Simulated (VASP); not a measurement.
# ScCo (Pm-3m) in VASP: notebook, part 3 of 3

VASP 6.6.1. The steps go on from the part before.

## Step 4: Single point, r2SCAN, collinear spin, ferromagnetic start

This run uses another cell than the first one, of 15.55 Å³/atom.

POSCAR reads:

```
ScCo
1.0
    3.1450000000      0.0000000000      0.0000000000
    0.0000000000      3.1450000000      0.0000000000
    0.0000000000      0.0000000000      3.1450000000
Sc Co
1 1
Direct
    0.5000000000      0.5000000000      0.5000000000
    0.0000000000      0.0000000000      0.0000000000
```

INCAR.step1 reads:

```
SYSTEM = ScCo
ALGO = Normal
EDIFF = 1E-5
ENCUT = 660
GGA = PE
GGA_COMPAT = .False.
ISMEAR = -1
ISPIN = 2
LASPH = .True.
LCHARG = .False.
LMAXMIX = 4
LREAL = .False.
LWAVE = .True.
MAGMOM = 0 2
NBANDS = 21
NELM = 200
PREC = Accurate
SIGMA = 0.05
```

INCAR.step2 reads:

```
SYSTEM = ScCo
ALGO = Normal
EDIFF = 1E-6
ENCUT = 660
GGA_COMPAT = .False.
ISIF = 2
ISMEAR = -1
ISPIN = 2
ISTART = 1
LASPH = .True.
LCHARG = .False.
LMAXMIX = 4
LMIXTAU = .True.
LORBIT = 11
LREAL = .False.
LWAVE = .False.
MAGMOM = 0 2
METAGGA = R2SCAN
NBANDS = 21
NELM = 200
PREC = Accurate
SIGMA = 0.05
```

KPOINTS reads:

```
k-points
0
Gamma
  9 9 9
  0 0 0
```

Potentials or basis: VASP PAW PBE potentials, release 64 (Sc_sv, Co).

Launch:

```bash
cat potpaw_PBE.64/Sc_sv/POTCAR potpaw_PBE.64/Co/POTCAR > POTCAR
cp INCAR.step1 INCAR
mpirun -np 1 vasp_std > vasp.out
cp INCAR.step2 INCAR
mpirun -np 1 vasp_std > vasp.out
```

OUTCAR:

```text
SYSTEM = ScCo
   EDIFF = 1E-6
   ENCUT = 660
   ISIF = 2
   ISMEAR = -1
   ISPIN = 2
   ISTART = 1
   LASPH = .True.
   LORBIT = 11
   LREAL = .False.
   METAGGA = R2SCAN
   NELM = 200
   PREC = Accurate

 ion  position               nearest neighbor table
   1  0.500  0.500  0.500-   2 2.72   2 2.72   2 2.72   2 2.72   2 2.72   2 2.72   2 2.72   2 2.72

   2  0.000  0.000  0.000-   1 2.72   1 2.72   1 2.72   1 2.72   1 2.72   1 2.72   1 2.72   1 2.72

  LATTYP: Found a simple cubic cell.
 ALAT       =     3.1450000000

  Lattice vectors:

 A1 = (   3.1450000000,   0.0000000000,   0.0000000000)
 A2 = (   0.0000000000,   3.1450000000,   0.0000000000)
 A3 = (   0.0000000000,   0.0000000000,   3.1450000000)

Analysis of symmetry for initial positions (statically):
=====================================================================
 Subroutine PRICEL returns:
 Original cell was already a primitive cell.

 Routine SETGRP: Setting up the symmetry group for a
 simple cubic supercell.

 Subroutine GETGRP returns: Found 48 space group operations
 (whereof 48 operations were pure point group operations)
 out of a pool of 48 trial point group operations.

The static configuration has the point symmetry O_h .

Analysis of symmetry for dynamics (positions and initial velocities):
=====================================================================
 Subroutine PRICEL returns:
 Original cell was already a primitive cell.

 Routine SETGRP: Setting up the symmetry group for a
 simple cubic supercell.

 Subroutine GETGRP returns: Found 48 space group operations
 (whereof 48 operations were pure point group operations)
 out of a pool of 48 trial point group operations.

The dynamic configuration has the point symmetry O_h .

Analysis of structural, dynamic, and magnetic symmetry:
=====================================================================
 Subroutine PRICEL returns:
 Original cell was already a primitive cell.

 Routine SETGRP: Setting up the symmetry group for a
 simple cubic supercell.

 Subroutine GETGRP returns: Found 48 space group operations
 (whereof 48 operations were pure point group operations)
 out of a pool of 48 trial point group operations.

The overall configuration has the point symmetry O_h .

 Subroutine INISYM returns: Found 48 space group operations
 (whereof 48 operations are pure point group operations),
 and found     1 'primitive' translations

----------------------------------------------------------------------------------------

                                     Primitive cell

  volume of cell :      31.1073

  direct lattice vectors                    reciprocal lattice vectors
     3.145000000  0.000000000  0.000000000     0.317965024  0.000000000  0.000000000
     0.000000000  3.145000000  0.000000000     0.000000000  0.317965024  0.000000000
     0.000000000  0.000000000  3.145000000     0.000000000  0.000000000  0.317965024

  length of vectors
     3.145000000  3.145000000  3.145000000     0.317965024  0.317965024  0.317965024

  position of ions in fractional coordinates (direct lattice)
     0.500000000  0.500000000  0.500000000
     0.000000000  0.000000000  0.000000000

  ion indices of the primitive-cell ions
   primitive index   ion index
                 1           1
[... 59 lines left out ...]
   dimension x,y,z NGXF=    56 NGYF=   56 NGZF=   56
   ions per type =               1   1
   NGX,Y,Z   is equivalent  to a cutoff of  14.80, 14.80, 14.80 a.u.
   NGXF,Y,Z  is equivalent  to a cutoff of  29.60, 29.60, 29.60 a.u.
 SYSTEM =  ScCo
   PREC   = accura    normal or accurate (medium, high low for compatibility)
   ISTART =      1    job   : 0-new  1-cont  2-samecut
   ICHARG =      0    charge: 1-file 2-atom 10-const
   ISPIN  =      2    spin polarized calculation?
   LNONCOLLINEAR =      F non collinear calculations
   LSORBIT =      F    spin-orbit coupling
   LASPH  =      T    aspherical Exc in radial PAW
   ENCUT  =  660.0 eV  48.51 Ry    6.96 a.u.   6.59  6.59  6.59*2*pi/ulx,y,z
   NELM   =    200;   NELMIN=  2; NELMDL=  0     # of ELM steps
   EDIFF  = 0.1E-05   stopping-criterion for ELM
   LREAL  =      F    real-space projection
[... 7 lines left out ...]
   TEBEG  =    0.0;   TEEND  =   0.0 temperature during run
   PSTRESS=    0.0 pullay stress
   NELECT =      20.0000    total number of electrons
   NUPDOWN=      -1.0000    fix difference up-down
   EMIN   =  10.00;   EMAX   =-10.00  energy-range for DOS
   EFERMI =   0.00;   METHOD = LEGACY
   ISMEAR =    -1;   SIGMA  =   0.05  broadening in eV -4-tet -1-fermi 0-gaus
   EFERMI_NEDOS =   21; number of points for ismear=-14 and -15
   IALGO  =     38    algorithm
   IMIX   =      4    mixing-type and parameters
     AMIX     =   0.40;   BMIX     =  1.00
     AMIX_MAG =   1.60;   BMIX_MAG =  1.00
  volume/ion in A,a.u.               =      15.55       104.96
  Fermi-wavevector in a.u.,A,eV,Ry     =   1.412963  2.670113 27.163555  1.996465
  Thomas-Fermi vector in A             =   2.534658
   LORBIT       =     11    0 simple, 1 ext, 2 COOP (PROOUT), +10 PAW based schemes
   METAGGA = R2SCAN    functional components
   LHFCALC =     F    Hartree Fock is set to
   AEXX    =    0.0000 exact exchange contribution
   IVDW    =     0    specifies the selected vdW correction
   LEPSILON=     F    determine dielectric tensor
   LRPA    =     F    only Hartree local field effects (RPA)
 spin polarized calculation
  energy-cutoff  :      660.00
  volume of cell :       31.11
 maximum number of plane-waves:      1217
 NGX is ok and might be reduce to    28
   NGX = 13   NGY = 13   NGZ = 13

 number of electron      20.0000004 magnetization      -0.0005188

 number of electron      20.0000004 magnetization       0.0002845

 Free energy of the ion-electron system (eV)
  ---------------------------------------------------
  ext. energy  EPLUGINS =         0.00000000
  ---------------------------------------------------
  free energy    TOTEN  =       -25.08536819 eV

  energy without entropy =      -25.07965030  energy(sigma->0) =      -25.08250924

 E-fermi :   6.5329     XC(G=0): -12.6005

 val. band max:        6.4468492712   @ k =   0.4444   0.4444   0.1111
 cond. band min:       6.5394847297   @ k =   0.4444   0.4444   0.4444
 fundamental gap:      0.0926354586
 Fermi energy:         6.5329171058

 spin component 1

 k-point     1 :       0.0000    0.0000    0.0000
  band No.  band energies     occupation
      1     -44.5259      1.00000
      2     -22.0512      1.00000
      3     -22.0512      1.00000
      4     -22.0512      1.00000
      5      -0.4574      1.00000
      6       3.7703      1.00000
[... 565 lines left out ...]
     20      21.9158      0.00000
     21      22.8168      0.00000

 [... further k-points ...]

 spin component 2

 k-point     1 :       0.0000    0.0000    0.0000
  band No.  band energies     occupation
      1     -44.5269      1.00000
      2     -22.0522      1.00000
      3     -22.0522      1.00000
      4     -22.0522      1.00000
      5      -0.4597      1.00000
      6       3.7730      1.00000
[... 565 lines left out ...]
     20      21.9143      0.00000
     21      22.8160      0.00000

 [... further k-points ...]

------------------------ aborting loop because EDIFF is reached ----------------------------------------

  FORCE on cell =-STRESS in cart. coord.  units (eV):
  Direction    XX          YY          ZZ          XY          YZ          ZX
  --------------------------------------------------------------------------------------
  -------------------------------------------------------------------------------------
  Total       -0.9224955     -0.9224955     -0.9224955      0.0000000      0.0000000      0.0000000
  in kB      -47.5130494    -47.5130494    -47.5130494      0.0000000      0.0000000      0.0000000
  external PRESSURE =     -47.5130494 kB  Pullay stress =       0.0000000 kB

 VOLUME and BASIS-vectors are now :
 -----------------------------------------------------------------------------
  energy-cutoff  :      660.00
  volume of cell :       31.11
      direct lattice vectors                 reciprocal lattice vectors
     3.145000000  0.000000000  0.000000000     0.317965024  0.000000000  0.000000000
     0.000000000  3.145000000  0.000000000     0.000000000  0.317965024  0.000000000
     0.000000000  0.000000000  3.145000000     0.000000000  0.000000000  0.317965024

 POSITION                                       TOTAL-FORCE (eV/Angst)
 -----------------------------------------------------------------------------------
      1.57250      1.57250      1.57250         0.000000      0.000000      0.000000
      0.00000      0.00000      0.00000         0.000000      0.000000      0.000000
 -----------------------------------------------------------------------------------
    total drift:                                0.000000      0.000000      0.000000

  FREE ENERGIE OF THE ION-ELECTRON SYSTEM (eV)
  ---------------------------------------------------
  free  energy   TOTEN  =       -25.0853681885 eV

  energy  without entropy=      -25.0796502987  energy(sigma->0) =      -25.08250924

 total charge

# of ion       s       p       d       tot
------------------------------------------
    1        2.269   6.189   1.051   9.509
    2        0.508   0.366   7.350   8.224
--------------------------------------------------
tot          2.777   6.555   8.401  17.733

 magnetization (x)

# of ion       s       p       d       tot
------------------------------------------
    1       -0.000  -0.000  -0.001  -0.001
    2        0.000  -0.000   0.004   0.004
--------------------------------------------------
tot         -0.000  -0.001   0.003   0.003
```

Wall time 3 min (1 thread of Intel Xeon 8481C, shared host); peak memory 0.22 GiB.

What came out:

* Free energy: -25.0854 eV
* Pressure: -4.8 GPa
* Band gap on the k mesh: zero (filled and empty bands overlap)
* Net moment: 0.00 μB per cell
* Valence electrons inside the program's atomic spheres: Sc 9.51; Co 8.22

Caveat: the cell stands under tension; the moments typed at the start vanished in this run; the PAW data sets were made with another functional, which shifts forces and pressure a little.

## Step 5: Single point, r2SCAN (12.75 Å³/atom)

This run uses another cell than the first one, of 12.75 Å³/atom.

POSCAR reads:

```
ScCo
1.0
    2.9436890605      0.0000000000      0.0000000000
    0.0000000000      2.9436890605      0.0000000000
    0.0000000000      0.0000000000      2.9436890605
Sc Co
1 1
Direct
    0.5000000000      0.5000000000      0.5000000000
    0.0000000000      0.0000000000      0.0000000000
```

INCAR.step1 reads:

```
PREC = Accurate
ENCUT = 660
ISMEAR = -1
SIGMA = 0.05
LREAL = False
LASPH = True
NELM = 120
NBANDS = 17
GGA = PE
ALGO = Normal
EDIFF = 1E-5
LWAVE = True
LCHARG = False
GGA_COMPAT = False
```

INCAR.step2 reads:

```
PREC = Accurate
ENCUT = 660
EDIFF = 1E-6
ISMEAR = -1
SIGMA = 0.05
LREAL = False
LASPH = True
NELM = 120
ALGO = Normal
ISIF = 2
LWAVE = False
LCHARG = True
METAGGA = R2SCAN
LMIXTAU = True
LELF = True
LVHAR = True
NBANDS = 17
ISTART = 1
GGA_COMPAT = False
```

KPOINTS reads:

```
regular mesh
0
Gamma
  9 9 9
```

Launch:

```bash
cat potpaw_PBE.64/Sc_sv/POTCAR potpaw_PBE.64/Co/POTCAR > POTCAR
cp INCAR.step1 INCAR
mpirun -np 1 vasp_std > vasp.out
cp INCAR.step2 INCAR
mpirun -np 1 vasp_std > vasp.out
```

It took 1.7 min on 1 thread of AMD EPYC (Zen 3), shared host; peak memory 0.15 GiB.

The run converged. Its results:

- Free energy: -24.7653 eV
- Pressure: 27.9 GPa
- Band gap on the k mesh: zero (bands 10 and 11 overlap by 0.25 eV)

Levels at points of the mesh, in eV from the Fermi level:
```csv
k point,band 6,band 7,band 8,band 9,band 10,band 11,band 12,band 13,band 14,band 15
"(0.00, 0.00, 0.00)",-3.79,-3.79,-1.43,-1.43,-1.43,2.21,2.21,5.33,5.33,5.33
```

Caveat: the cell stands under pressure; the PAW data sets were made with another functional, which shifts forces and pressure a little; the run has no spin polarisation.

## Step 6: Summary

| cell | gap on the mesh (eV) | pressure (GPa) |
| --- | --- | --- |
| a = 3.342 Å, 2 atoms | - | -18.3 |
| a = 3.145 Å, 2 atoms | none | -4.6 |
| a = 2.944 Å, 2 atoms | none | 27.9 |

Alike in all rows: task single point; level r2SCAN; potentials or basis VASP PAW PBE potentials, release 64 (Sc_sv, Co); no spin polarisation; k mesh 9 × 9 × 9; cutoff (eV) 660; smearing fermi-dirac 0.05 eV.

Caveats: the PAW data sets were made with another functional, which shifts forces and pressure a little; the run has no spin polarisation; the cell stands under tension (at least some runs); the cell stands under pressure (at least some runs).

Total energies depend on the potentials used, so only differences within one code and one set of settings carry meaning.

The gap in the log of VASP goes by the Fermi energy; the results here count the filled bands.